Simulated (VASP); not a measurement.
# Sr2SeS (R-3m) in VASP: notebook

Sr2SeS is run at these levels: PBEsol; tasks: single point.

Everything below comes from runs of VASP 6.6.1. Logs are shortened: lines on timing, memory, paths and dates and some standing lists are left out, and cuts for length are marked.

## 1. The cell of the first run

The structure is trigonal, space group R-3m (No. 166). Conventional cell: a = 4.008 Å, b = 4.008 Å, c = 22.221 Å, α = 90.00°, β = 90.00°, γ = 120.00°. Sr (site symmetry 3m) has 3 S at 2.92 Å and 3 Se at 3.00 Å within 3.9 Å. Within 4.0 Å of Se (site symmetry -3m) lie 6 Sr at 3.00 Å. Within 3.9 Å of S (site symmetry -3m) lie 6 Sr at 2.92 Å.

## 2. Single point, PBEsol (strain -0.080 along x and y, +0.040 along z)

INCAR

```
SYSTEM = Sr2SeS
PREC     = Accurate       ! precision mode
ENCUT    = 520            ! plane-wave cutoff, eV
EDIFF    = 1E-6           ! SCF threshold, eV
ISMEAR   = 0              ! smearing method
SIGMA    = 0.05           ! smearing width, eV
LREAL    = .FALSE.        ! projectors in reciprocal space
LASPH    = .TRUE.         ! aspherical terms in the spheres
NELM     = 100            ! most SCF steps
ALGO     = Normal         ! electronic algorithm
ISIF     = 2              ! what is computed and relaxed
LWAVE    = .FALSE.        ! write WAVECAR
LCHARG   = .TRUE.         ! write CHGCAR
GGA      = PS             ! functional
LELF     = .TRUE.         ! ELF
LVHAR    = .TRUE.       
NBANDS   = 24             ! bands
```

KPOINTS

```
Automatic mesh
0
G
  9 9 9
  0 0 0
```

POSCAR

```
Sr2SeS
1.0
    2.0039006396      1.1569525737      7.4070593754
   -2.0039006396      1.1569525737      7.4070593754
    0.0000000000     -2.3139051474      7.4070593754
Sr Se S
2 1 1
Direct
    0.2471840700      0.2471840700      0.2471840700
    0.7528159300      0.7528159300      0.7528159300
    0.0000000000      0.0000000000      0.0000000000
    0.5000000000      0.5000000000      0.5000000000
```

Potentials or basis: VASP PAW PBE potentials, release 64 (Sr_sv, Se, S).

Run with:

```
$ cat potpaw_PBE.64/Sr_sv/POTCAR potpaw_PBE.64/Se/POTCAR potpaw_PBE.64/S/POTCAR > POTCAR
$ mpirun -np 1 vasp_std > vasp.out
```

OUTCAR:

```text
SYSTEM = Sr2SeS
   PREC = Accurate
   ENCUT = 520
   EDIFF = 1E-6
   ISMEAR = 0
   LREAL = .FALSE.
   LASPH = .TRUE.
   NELM = 100
   ISIF = 2
   GGA = PS

 ion  position               nearest neighbor table
   1  0.247  0.247  0.247-   4 2.92   4 2.92   4 2.92   3 3.00   3 3.00   3 3.00   2 4.26   2 4.26
                             2 4.26   2 4.47   2 4.47   2 4.47
   2  0.753  0.753  0.753-   4 2.92   4 2.92   4 2.92   3 3.00   3 3.00   3 3.00   1 4.26   1 4.26
                             1 4.26   1 4.47   1 4.47   1 4.47
   3  0.000  0.000  0.000-   2 3.00   1 3.00   2 3.00   2 3.00   1 3.00   1 3.00
   4  0.500  0.500  0.500-   1 2.92   2 2.92   1 2.92   1 2.92   2 2.92   2 2.92

  LATTYP: Found a trigonal (rhomboedric) cell.
 ALAT       =     7.7600699495
 COS(alpha) =     0.8666321680

  Lattice vectors:

 A1 = (   2.0039006396,   1.1569525737,   7.4070593754)
 A2 = (  -2.0039006396,   1.1569525737,   7.4070593754)
 A3 = (   0.0000000000,  -2.3139051474,   7.4070593754)

Analysis of symmetry for initial positions (statically):
=====================================================================
 Subroutine PRICEL returns:
 Original cell was already a primitive cell.

 Routine SETGRP: Setting up the symmetry group for a
 trigonal (rhombohedral) supercell.

 Subroutine GETGRP returns: Found 12 space group operations
 (whereof 12 operations were pure point group operations)
 out of a pool of 12 trial point group operations.

The static configuration has the point symmetry D_3d.

Analysis of symmetry for dynamics (positions and initial velocities):
=====================================================================
 Subroutine PRICEL returns:
 Original cell was already a primitive cell.

 Routine SETGRP: Setting up the symmetry group for a
 trigonal (rhombohedral) supercell.

 Subroutine GETGRP returns: Found 12 space group operations
 (whereof 12 operations were pure point group operations)
 out of a pool of 12 trial point group operations.

The dynamic configuration has the point symmetry D_3d.

 Subroutine INISYM returns: Found 12 space group operations
 (whereof 12 operations are pure point group operations),
 and found     1 'primitive' translations

----------------------------------------------------------------------------------------

                                     Primitive cell

  volume of cell :     103.0360

  direct lattice vectors                    reciprocal lattice vectors
     2.003900640  1.156952574  7.407059375     0.249513369  0.144056611  0.045002114
    -2.003900640  1.156952574  7.407059375    -0.249513369  0.144056611  0.045002114
     0.000000000 -2.313905147  7.407059375     0.000000000 -0.288113222  0.045002114

  length of vectors
     7.760069950  7.760069950  7.760069950     0.291606617  0.291606617  0.291606617

  position of ions in fractional coordinates (direct lattice)
     0.247184070  0.247184070  0.247184070
     0.752815930  0.752815930  0.752815930
     0.000000000  0.000000000  0.000000000
     0.500000000  0.500000000  0.500000000

  ion indices of the primitive-cell ions
   primitive index   ion index
                 1           1
                 2           2
                 3           3
                 4           4

----------------------------------------------------------------------------------------

 KPOINTS: Automatic mesh

Automatic generation of k-mesh.
 Grid dimensions read from file:
 generate k-points for:    9    9    9

 Generating k-lattice:

  Cartesian coordinates                     Fractional coordinates (reciprocal lattice)
     0.027723708  0.016006290  0.005000235     0.111111111  0.000000000 -0.000000000
    -0.027723708  0.016006290  0.005000235     0.000000000  0.111111111 -0.000000000
     0.000000000 -0.032012580  0.005000235    -0.000000000 -0.000000000  0.111111111

  Length of vectors
     0.032400735  0.032400735  0.032400735

  Shift w.r.t. Gamma in fractional coordinates (k-lattice)
     0.000000000  0.000000000  0.000000000

 Subroutine IBZKPT returns following result:
 ===========================================

 Found     85 irreducible k-points:

 Following reciprocal coordinates:
            Coordinates               Weight
  0.000000  0.000000  0.000000      1.000000
  0.111111  0.000000  0.000000      6.000000
  0.222222  0.000000  0.000000      6.000000
  0.333333  0.000000  0.000000      6.000000
  0.444444  0.000000  0.000000      6.000000
  0.111111  0.111111  0.000000      6.000000
[... 16 lines left out ...]
 -0.333333  0.333333  0.000000      6.000000
  0.444444  0.444444  0.000000      6.000000
 [... further k-points ...]
   k-points           NKPTS =     85   k-points in BZ     NKDIM =     85   number of bands    NBANDS=     24
   number of dos      NEDOS =    301   number of ions     NIONS =      4
   total plane-waves  NPLWV = 216000
   dimension x,y,z NGX =    60 NGY =   60 NGZ =   60
   dimension x,y,z NGXF=   120 NGYF=  120 NGZF=  120
   ions per type =               2   1   1
   NGX,Y,Z   is equivalent  to a cutoff of  12.85, 12.85, 12.85 a.u.
   NGXF,Y,Z  is equivalent  to a cutoff of  25.71, 25.71, 25.71 a.u.
 SYSTEM =  Sr2SeS
   PREC   = accura    normal or accurate (medium, high low for compatibility)
   ISTART =      0    job   : 0-new  1-cont  2-samecut
   ICHARG =      2    charge: 1-file 2-atom 10-const
   ISPIN  =      1    spin polarized calculation?
   LNONCOLLINEAR =      F non collinear calculations
   LSORBIT =      F    spin-orbit coupling
   LASPH  =      T    aspherical Exc in radial PAW
   ENCUT  =  520.0 eV  38.22 Ry    6.18 a.u.  14.43 14.43 14.43*2*pi/ulx,y,z
   NELM   =    100;   NELMIN=  2; NELMDL= -5     # of ELM steps
   EDIFF  = 0.1E-05   stopping-criterion for ELM
   LREAL  =      F    real-space projection
   EDIFFG = 0.1E-04   stopping-criterion for IOM
   NSW    =      0    number of steps for IOM
   IBRION =     -1    ionic relax: 0-MD 1-quasi-New 2-CG
   NFREE  =      0    steps in history (QN), initial steepest desc. (CG)
   ISIF   =      2    stress and relaxation
   ISYM   =      2    0-nonsym 1-usesym 2-fastsym
   POTIM  = 0.5000    time-step for ionic-motion
   TEBEG  =    0.0;   TEEND  =   0.0 temperature during run
   PSTRESS=    0.0 pullay stress
   NELECT =      32.0000    total number of electrons
   NUPDOWN=      -1.0000    fix difference up-down
   EMIN   =  10.00;   EMAX   =-10.00  energy-range for DOS
   EFERMI =   0.00;   METHOD = LEGACY
   ISMEAR =     0;   SIGMA  =   0.05  broadening in eV -4-tet -1-fermi 0-gaus
   EFERMI_NEDOS =   21; number of points for ismear=-14 and -15
   IALGO  =     38    algorithm
   IMIX   =      4    mixing-type and parameters
     AMIX     =   0.40;   BMIX     =  1.00
     AMIX_MAG =   1.60;   BMIX_MAG =  1.00
  volume/ion in A,a.u.               =      25.76       173.83
  Fermi-wavevector in a.u.,A,eV,Ry     =   1.108652  2.095048 16.723045  1.229109
  Thomas-Fermi vector in A             =   2.245182
   LORBIT       =      0    0 simple, 1 ext, 2 COOP (PROOUT), +10 PAW based schemes
   GGA     = PS    functional components
   LHFCALC =     F    Hartree Fock is set to
   AEXX    =    0.0000 exact exchange contribution
   IVDW    =     0    specifies the selected vdW correction
   LEPSILON=     F    determine dielectric tensor
   LRPA    =     F    only Hartree local field effects (RPA)
 non-spin polarized calculation
 Gauss-broadening in eV      SIGMA  =   0.05
  energy-cutoff  :      520.00
  volume of cell :      103.04
 maximum number of plane-waves:      2799
 NGX is ok and might be reduce to    60
   NGX = 29   NGY = 29   NGZ = 29

 number of electron      32.0000001 magnetization

 Free energy of the ion-electron system (eV)
  ---------------------------------------------------
  ext. energy  EPLUGINS =         0.00000000
  ---------------------------------------------------
  free energy    TOTEN  =       -20.06888712 eV

  energy without entropy =      -20.06888712  energy(sigma->0) =      -20.06888712

 E-fermi :   3.0614     XC(G=0):  -9.5442

 val. band max:        2.7437143494   @ k =   0.0000   0.0000   0.0000
 cond. band min:       4.2913137656   @ k =  -0.4444  -0.4444   0.1111
 fundamental gap:      1.5475994162
 Fermi energy:         3.0613623888

 k-point     1 :       0.0000    0.0000    0.0000
  band No.  band energies     occupation
      1     -31.0029      2.00000
      2     -30.9863      2.00000
      3     -13.5250      2.00000
      4     -13.0141      2.00000
      5     -12.9992      2.00000
      6     -12.9992      2.00000
[... 16 lines left out ...]
     23       7.8185      0.00000
     24       8.3727      0.00000

 k-point     2 :       0.1111    0.0000    0.0000
  band No.  band energies     occupation
      1     -30.9992      2.00000
      2     -30.9836      2.00000
      3     -13.4874      2.00000
      4     -13.0595      2.00000
      5     -13.0473      2.00000
      6     -13.0125      2.00000
[... 16 lines left out ...]
     23       8.1402      0.00000
     24       8.2589      0.00000

 k-point     3 :       0.2222    0.0000    0.0000
  band No.  band energies     occupation
      1     -30.9895      2.00000
      2     -30.9768      2.00000
      3     -13.3924      2.00000
      4     -13.2214      2.00000
      5     -13.1645      2.00000
      6     -13.0355      2.00000
[... 16 lines left out ...]
     23       8.4621      0.00000
     24       8.9292      0.00000

 k-point     4 :       0.3333    0.0000    0.0000
  band No.  band energies     occupation
      1     -30.9779      2.00000
      2     -30.9697      2.00000
      3     -13.3856      2.00000
      4     -13.3434      2.00000
      5     -13.2219      2.00000
      6     -13.0644      2.00000
[... 16 lines left out ...]
     23       9.1849      0.00000
     24       9.3011      0.00000

 k-point     5 :       0.4444    0.0000    0.0000
  band No.  band energies     occupation
      1     -30.9692      2.00000
      2     -30.9661      2.00000
      3     -13.4659      2.00000
      4     -13.4313      2.00000
      5     -13.1277      2.00000
      6     -13.0830      2.00000
[... 451 lines left out ...]
 k-point    22 :      -0.4444    0.3333    0.0000
  band No.  band energies     occupation
      1     -30.9665      2.00000
      2     -30.9634      2.00000
      3     -13.4737      2.00000
      4     -13.3244      2.00000
      5     -13.2387      2.00000
      6     -13.1527      2.00000
[... 16 lines left out ...]
     23       9.7365      0.00000
     24       9.9390      0.00000

 k-point    23 :      -0.3333    0.3333    0.0000
  band No.  band energies     occupation
      1     -30.9633      2.00000
      2     -30.9633      2.00000
      3     -13.3848      2.00000
      4     -13.3629      2.00000
      5     -13.2587      2.00000
      6     -13.2387      2.00000
[... 16 lines left out ...]
     23       9.3526      0.00000
     24       9.9514      0.00000

 k-point    24 :       0.4444    0.4444    0.0000
  band No.  band energies     occupation
      1     -30.9703      2.00000
      2     -30.9650      2.00000
      3     -13.5646      2.00000
      4     -13.3610      2.00000
      5     -13.1261      2.00000
      6     -13.1065      2.00000
[... 16 lines left out ...]
     23       9.7610      0.00000
     24       9.8586      0.00000

 [... further k-points ...]
[... 5 lines left out ...]
  --------------------------------------------------------------------------------------
  -------------------------------------------------------------------------------------
  Total        4.8056093      4.8056093      0.2831940      0.0000000      0.0000000      0.0000000
  in kB       74.7257406     74.7257406      4.4035785      0.0000000      0.0000000      0.0000000
  external PRESSURE =      51.2850199 kB  Pullay stress =       0.0000000 kB

 VOLUME and BASIS-vectors are now :
 -----------------------------------------------------------------------------
  energy-cutoff  :      520.00
  volume of cell :      103.04
      direct lattice vectors                 reciprocal lattice vectors
     2.003900640  1.156952574  7.407059375     0.249513369  0.144056611  0.045002114
    -2.003900640  1.156952574  7.407059375    -0.249513369  0.144056611  0.045002114
     0.000000000 -2.313905147  7.407059375     0.000000000 -0.288113222  0.045002114

 POSITION                                       TOTAL-FORCE (eV/Angst)
 -----------------------------------------------------------------------------------
      0.00000      0.00000      5.49272         0.000000     -0.000000      0.002308
      0.00000      0.00000     16.72846         0.000000      0.000000     -0.002308
      0.00000      0.00000      0.00000         0.000000      0.000000      0.000000
      0.00000      0.00000     11.11059         0.000000      0.000000      0.000000
 -----------------------------------------------------------------------------------
    total drift:                               -0.000000     -0.000000      0.000000

  FREE ENERGIE OF THE ION-ELECTRON SYSTEM (eV)
  ---------------------------------------------------
  free  energy   TOTEN  =       -20.0688871215 eV

  energy  without entropy=      -20.0688871215  energy(sigma->0) =      -20.06888712
```

Wall time 7.1 min (1 thread of AMD EPYC 9R45 (Zen 5), shared host); peak memory 0.58 GiB.

Results:

```yaml
Free_energy: -20.0689 eV
Pressure: 5.1 GPa
Band_gap_on_the_k_mesh: 1.55 eV, indirect (least direct gap 2.11 eV)
```

Forces on the atoms (eV/Å):
```
Sr   0.000  0.000  0.002
Sr   0.000  0.000 -0.002
Se   0.000  0.000  0.000
S    0.000  0.000  0.000
```

Stress tensor (GPa, compression positive):
```
7.47 0.00 0.00
0.00 7.47 0.00
0.00 0.00 0.44
```

Caveat: the cell differs from its parent crystal (strain -0.080 along x and y, +0.040 along z); the PAW data sets were made with another functional, which shifts forces and pressure a little.

## 3. Single point, PBEsol (strain -0.040 along x and y, -0.080 along z)

INCAR

```
SYSTEM = Sr2SeS
  PREC = Accurate
  ENCUT = 520
  EDIFF = 1E-6
  ISMEAR = 0
  SIGMA = 0.05
  LREAL = .FALSE.
  LASPH = .TRUE.
  NELM = 100
  ALGO = Normal
  ISIF = 2
  LWAVE = .FALSE.
  LCHARG = .FALSE.
  GGA = PS
  NBANDS = 24
```

KPOINTS is that of step 2.

POSCAR

```
Sr2SeS
1.0
    2.0910267543      1.2072548595      6.5523986782
   -2.0910267543      1.2072548595      6.5523986782
    0.0000000000     -2.4145097190      6.5523986782
Sr Se S
2 1 1
Direct
    0.2471840700      0.2471840700      0.2471840700
    0.7528159300      0.7528159300      0.7528159300
    0.0000000000      0.0000000000      0.0000000000
    0.5000000000      0.5000000000      0.5000000000
```

Potentials or basis: VASP PAW PBE potentials, release 64 (Sr_sv, Se, S).

Run with:

```
$ cat potpaw_PBE.64/Sr_sv/POTCAR potpaw_PBE.64/Se/POTCAR potpaw_PBE.64/S/POTCAR > POTCAR
$ mpirun -np 1 vasp_std > vasp.out
```

OUTCAR:

```text
SYSTEM = Sr2SeS
   PREC = Accurate
   ENCUT = 520
   EDIFF = 1E-6
   ISMEAR = 0
   LREAL = .FALSE.
   LASPH = .TRUE.
   NELM = 100
   ISIF = 2
   GGA = PS

 ion  position               nearest neighbor table
   1  0.247  0.247  0.247-   4 2.89   4 2.89   4 2.89   3 2.95   3 2.95   3 2.95   2 3.98   2 3.98
                             2 3.98   2 4.16   2 4.16   2 4.16
   2  0.753  0.753  0.753-   4 2.89   4 2.89   4 2.89   3 2.95   3 2.95   3 2.95   1 3.98   1 3.98
                             1 3.98   1 4.16   1 4.16   1 4.16
   3  0.000  0.000  0.000-   2 2.95   2 2.95   1 2.95   1 2.95   2 2.95   1 2.95
   4  0.500  0.500  0.500-   1 2.89   1 2.89   2 2.89   2 2.89   1 2.89   2 2.89

[... 851 lines left out ...]
  -------------------------------------------------------------------------------------
  Total        4.8298830      4.8298830      5.8809277      0.0000000      0.0000000      0.0000000
  in kB       77.9717133     77.9717133     94.9393611      0.0000000      0.0000000      0.0000000
  external PRESSURE =      83.6275959 kB  Pullay stress =       0.0000000 kB

 VOLUME and BASIS-vectors are now :
 -----------------------------------------------------------------------------
  energy-cutoff  :      520.00
  volume of cell :       99.25
      direct lattice vectors                 reciprocal lattice vectors
     2.091026754  1.207254860  6.552398678     0.239116979  0.138054252  0.050871955
    -2.091026754  1.207254860  6.552398678    -0.239116979  0.138054252  0.050871955
     0.000000000 -2.414509719  6.552398678     0.000000000 -0.276108504  0.050871955

 POSITION                                       TOTAL-FORCE (eV/Angst)
 -----------------------------------------------------------------------------------
      0.00000      0.00000      4.85895         0.000000      0.000000     -0.073748
      0.00000      0.00000     14.79825         0.000000     -0.000000      0.073748
      0.00000      0.00000      0.00000         0.000000     -0.000000      0.000000
      0.00000      0.00000      9.82860         0.000000      0.000000     -0.000000
 -----------------------------------------------------------------------------------
    total drift:                               -0.000000     -0.000000      0.000000

  FREE ENERGIE OF THE ION-ELECTRON SYSTEM (eV)
  ---------------------------------------------------
  free  energy   TOTEN  =       -20.0606973810 eV

  energy  without entropy=      -20.0606973810  energy(sigma->0) =      -20.06069738
```

Wall time 5 min (1 thread of AMD EPYC 9R45 (Zen 5), shared host); peak memory 0.49 GiB.

Results:

* Free energy: -20.0607 eV
* Pressure: 8.4 GPa
* Largest force: 0.074 eV/Å
* Band gap on the k mesh: 1.73 eV, indirect (least direct gap 2.31 eV)

Forces on the atoms (eV/Å):
```
Sr   0.000  0.000 -0.074
Sr   0.000  0.000  0.074
Se   0.000  0.000  0.000
S    0.000  0.000  0.000
```

Caveat: the cell differs from its parent crystal (strain -0.040 along x and y, -0.080 along z); the PAW data sets were made with another functional, which shifts forces and pressure a little. A k mesh can miss the band edges.
